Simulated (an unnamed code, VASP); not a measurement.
# Al11O16 (start site: Al_i (8-fold void)) in two plane-wave programs, part 3 of 3

Wanted: the spread between two codes on one cell, functional and k mesh. The structure shown is the start of the unnamed-code relaxation below; VASP solves that cell, so the two are compared at the walk's first step.

VASP 6.6.1 and the unnamed code.

So far. Step 6 (VASP: single point, PBEsol, start cell, pair 2): The run ends at a pressure of 6.42 GPa, with forces up to 14 eV/Å.

## Step 9: VASP: single point, PBEsol, start cell, pair 3

Level of this step: PBEsol, spin-polarised from a ferromagnetic start; plane waves and PAW (Al, O) (VASP).

The same cell, functional and mesh now go to VASP, with its own data sets.

INCAR reads:

```
SYSTEM = Al11O16
PREC = Accurate
ENCUT = 520
EDIFF = 1E-06
NELM = 200
ISMEAR = 0
SIGMA = 0.01
LREAL = Auto
ALGO = Normal
GGA = PS
NELECT = 385
NBANDS = 256
ISPIN = 2
MAGMOM = 0 0 0 0 0 0 0 0.01 0 0 0 0 0 0 0 0 0 0 0 0 0 0 0 0 0.01 0 0 0 0 0 0 0 0.01 0 0.01 0.01 0.01 0.01 0.01 0.01 0.01 0.01 0.01 0.01 0.01 0.01 0.01 0.01 0.01 0 0.01 0.01 0.01 0 0.01 0.01 0.01 0.01 0 0.01 0.01 0.01 0.01 0.01 0.01 0.01 0 0.01 0.01 0.01 0.01 0.01 0.01 0.01 0.01 0.01 0.01 0.01 0.01 0.01 0
LORBIT = 11
LWAVE = .FALSE.
LCHARG = .FALSE.
ISIF = 2
ISYM = 0
NUPDOWN = 1
LASPH = .TRUE.
GGA_COMPAT = .FALSE.
NCORE = 2
```

POSCAR reads:

```
Al11O16
1.0
    4.7738674274      2.7561936443      8.6765380597
   -4.7738674274      2.7561936443      8.6765380597
    0.0000000000     -5.5123872885      8.6765380597
Al O
33 48
Direct
    0.3248949518      0.3230415279      0.3191643321
    0.4262344262      0.4208614240      0.4264267141
    0.0742159737      0.0794310326      0.0723410532
    0.1734813506      0.1715571246      0.1801433391
    0.3298687959      0.3233989890      0.8197146318
    0.4214484189      0.4262407597      0.9254018739
    0.0693374796      0.0737586330      0.5796558603
    0.1772130597      0.1763265667      0.6704649869
    0.3206768050      0.8202928995      0.3267494379
    0.4313605518      0.9257069147      0.4209017989
    0.0735377279      0.5733201447      0.0793740596
    0.1789878179      0.6802024068      0.1718204086
    0.3267814465      0.8256241639      0.8176553611
    0.4262674333      0.9318516450      0.9229471562
    0.0792121843      0.5742739002      0.5687652243
    0.1732621783      0.6823603125      0.6741614978
    0.8282505759      0.3262138025      0.3219794419
    0.9302571862      0.4247450335      0.4207486493
    0.5706867037      0.0776665192      0.0773292967
    0.6763039179      0.1735964095      0.1728187500
    0.8266236077      0.3242135520      0.8180025875
    0.9304125527      0.4213380890      0.9286449336
    0.5730684612      0.0685211447      0.5784102290
    0.6747701991      0.1715612105      0.6768160611
    0.8210751327      0.8299949447      0.3235581537
    0.9242239020      0.9210325692      0.4299955779
    0.5680938202      0.5747209418      0.0753916156
    0.6782644763      0.6783968637      0.1771723052
    0.8235504699      0.8193934629      0.8297085067
    0.9230648474      0.9218987069      0.9302479223
    0.5766940384      0.5692388670      0.5719523730
    0.6707584825      0.6811743562      0.6766231221
    0.4981292214      0.4896928749      0.0112463041
    0.2174050693      0.0294978822      0.3734660208
    0.4659495033      0.1286106424      0.2799324166
    0.0276860992      0.3785808456      0.2240929939
    0.3691740173      0.2233545092      0.0287104934
    0.1228258794      0.2750006121      0.4715765985
    0.2799427578      0.4679176049      0.1298705880
    0.2197607817      0.0280095414      0.8807552401
    0.4733369005      0.1188052706      0.7814085374
    0.0306849451      0.3690563022      0.7222546379
    0.3803573139      0.2230955107      0.5252128866
    0.1197314568      0.2831297941      0.9719626613
    0.2832686861      0.4673054264      0.6258948107
    0.2248941545      0.5228787596      0.3734385567
    0.4742200724      0.6236705988      0.2820170660
    0.0290650564      0.8764191276      0.2160751215
    0.3771609797      0.7160520412      0.0316637367
    0.1227028955      0.7799082008      0.4678163620
    0.2749844080      0.9778878821      0.1215518083
    0.2237237526      0.5324686062      0.8735252661
    0.4769985387      0.6231793890      0.7792258031
    0.0279292028      0.8748303917      0.7173048717
    0.3750391562      0.7209695837      0.5237522641
    0.1252105045      0.7738129316      0.9707439628
    0.2719854110      0.9724328053      0.6290210388
    0.7272481743      0.0244842096      0.3765121916
    0.9784096836      0.1229047786      0.2756203150
    0.5279014752      0.3770420283      0.2163571735
    0.8744752947      0.2279944179      0.0259771325
    0.6188468862      0.2794570677      0.4757364661
    0.7794723662      0.4666188941      0.1247595235
    0.7237736987      0.0320165332      0.8690654308
    0.9720039182      0.1281658642      0.7720469806
    0.5295633272      0.3801098682      0.7185379532
    0.8705343550      0.2198730103      0.5302743978
    0.6307477587      0.2737319794      0.9700851964
    0.7759647701      0.4774036932      0.6204500906
    0.7180909541      0.5310187294      0.3719680900
    0.9678084684      0.6305249086      0.2787172263
    0.5319763359      0.8780303529      0.2186383886
    0.8785412181      0.7234286157      0.0217428616
    0.6215984293      0.7741780749      0.4759263441
    0.7756386854      0.9739638409      0.1296767309
    0.7206743664      0.5288196461      0.8705533927
    0.9780998767      0.6246325830      0.7749411998
    0.5255088548      0.8707090567      0.7244247773
    0.8719252878      0.7192071801      0.5340261925
    0.6259653796      0.7831337575      0.9670650494
    0.7797614996      0.9770128926      0.6217932875
```

KPOINTS reads:

```
Points of the shifted mesh
1
Reciprocal
 0.2500000000  0.2500000000  0.2500000000 1
```

PAW data sets: Al and O (PBE family, release 64).

On the command line:

```sh
> mpirun -np 8 vasp_std
```

Numbers of over 12 decimals in the logs are rounded to 6 here.

The log of the run:

```text
[... set-up lines as in an earlier step ...]
 entering main loop
       N       E                     dE             d eps       ncg     rms          rms(c)
DAV:   1     0.198697483199E+04    0.19870E+04   -0.20321E+05  1024   0.144E+03
DAV:   2    -0.552979940363E+03   -0.25400E+04   -0.24739E+04  1224   0.316E+02
DAV:   3    -0.693697698675E+03   -0.14072E+03   -0.13993E+03  1248   0.767E+01
DAV:   4    -0.695326055836E+03   -0.16284E+01   -0.16240E+01  1232   0.894E+00
DAV:   5    -0.695352242770E+03   -0.26187E-01   -0.26161E-01  1232   0.108E+00BRMIX: very serious problems
 the old and the new charge density differ
 old charge density:   387.00000 new  385.00000
    0.462E+01
DAV:   6    -0.639696444688E+03    0.55656E+02   -0.21954E+02  1184   0.286E+01    0.170E+01
DAV:   7    -0.639264430489E+03    0.43201E+00   -0.71869E+00  1200   0.545E+00    0.938E+00
DAV:   8    -0.638937133477E+03    0.32730E+00   -0.81866E-01  1248   0.243E+00    0.273E+00
DAV:   9    -0.638899653804E+03    0.37480E-01   -0.15124E-01  1256   0.121E+00    0.987E-01
[...]
DAV:  15    -0.638908449364E+03    0.40348E-05   -0.71545E-05  1208   0.187E-02    0.204E-02
DAV:  16    -0.638908447517E+03    0.18476E-05   -0.18822E-05  1208   0.103E-02    0.113E-02
DAV:  17    -0.638908446632E+03    0.88456E-06   -0.27700E-06   936   0.521E-03
   1 F= -.63890845E+03 E0= -.63890845E+03  d E =-.526401E-20  mag=     1.0001
```

Parts of OUTCAR (step 9):

```text
  FREE ENERGIE OF THE ION-ELECTRON SYSTEM (eV)
  ---------------------------------------------------
  free  energy   TOTEN  =      -638.9084466321 eV

  energy  without entropy=     -638.9084466321  energy(sigma->0) =     -638.90844663

 magnetization (x)
# of ion       s       p       d       tot
------------------------------------------
    1        0.001  -0.000   0.000   0.001
    2        0.002   0.001   0.000   0.002
    3        0.000   0.000   0.000   0.000
    4        0.000   0.000   0.000   0.001
    5        0.000   0.000   0.000   0.000
    6        0.035   0.034   0.000   0.069
    7        0.001   0.000   0.000   0.001
    8        0.003   0.000   0.000   0.004
    9        0.000   0.000   0.000   0.001
   10        0.000   0.000   0.000   0.001
   11        0.002   0.001   0.000   0.002
   12        0.002  -0.000   0.000   0.001
   13        0.001  -0.000   0.000   0.001
[...]
--------------------------------------------------
tot          0.395   0.314   0.000   0.709
```

The run ends at a pressure of 1.46 GPa, with forces up to 15 eV/Å.

## Step 10: Comparison

What differs besides the data sets and the points named for the pairs above, as far as they apply: VASP starts from the moments at which the unnamed code ended. Total energies have different zeros and are not compared.

Forces on 9 of the 81 atoms, those with the largest forces and the largest differences (eV/Å; atoms numbered as in POSCAR):

| atom | unnamed code x, y, z | VASP x, y, z |
| --- | --- | --- |
| Al1 | -0.541, -4.611, 0.288 | -0.547, -4.634, 0.299 |
| Al6 | -0.283, 1.120, -11.276 | -0.272, 1.121, -11.301 |
| Al12 | -3.113, -2.309, -0.142 | -3.108, -2.316, -0.149 |
| Al20 | 3.105, -1.051, 1.630 | 3.099, -1.065, 1.647 |
| Al21 | 2.048, 1.876, 0.192 | 2.044, 1.868, 0.190 |
| Al22 | -0.158, 0.939, 0.432 | -0.190, 0.962, 0.413 |
| Al27 | 0.664, 1.436, 14.987 | 0.684, 1.448, 15.031 |
| Al32 | 1.336, 2.692, -0.517 | 1.352, 2.703, -0.526 |
| O60 | 0.434, 0.217, -1.011 | 0.446, 0.169, -0.999 |

The forces differ by 12 meV/Å r.m.s., which is 0.8 % of the r.m.s. force of 1.499 eV/Å (both taken over all components). Moments aren't recorded for both runs of this pair, so they may hold unlike magnetic states. The cell carries a charge of +2 e against a uniform background, so its pressure also hangs on how the neutralising background is counted, and in a defect's cell a gap may be the spacing between its levels.

## Step 11: Summary of results

| Quantity | Value |
| --- | --- |
| r.m.s. force difference (single point, PBEsol, start cell, pair 1) | 0.52 % of the r.m.s. force |
| r.m.s. force difference (single point, PBEsol, start cell, pair 2) | 0.70 % of the r.m.s. force |
| r.m.s. force difference (single point, PBEsol, start cell, pair 3) | 0.77 % of the r.m.s. force |

The r.m.s. force difference is 0.77 % of the r.m.s. force (single point, PBEsol, start cell, pair 3), within the 3 % picked in this series as the mark of a large difference. 7 further pairs of this series are not shown here. How closely two codes agree says nothing of how well the functional describes the real material.

[Lines on the potential files, build, host, timing and source positions are cut from VASP's logs without a mark.]

[Logs are printed without paths, hosts, clocks, repeated set-up lines and the standing remarks that a program may print on its own settings, such as how far it seeks lower states.]

[Hosts, paths, dates, database ids (printed as entryN), source tags and the programs' standing remarks are cut or masked in the printed files.]

[VASP runs that did not converge can be left out without a line of their own.]
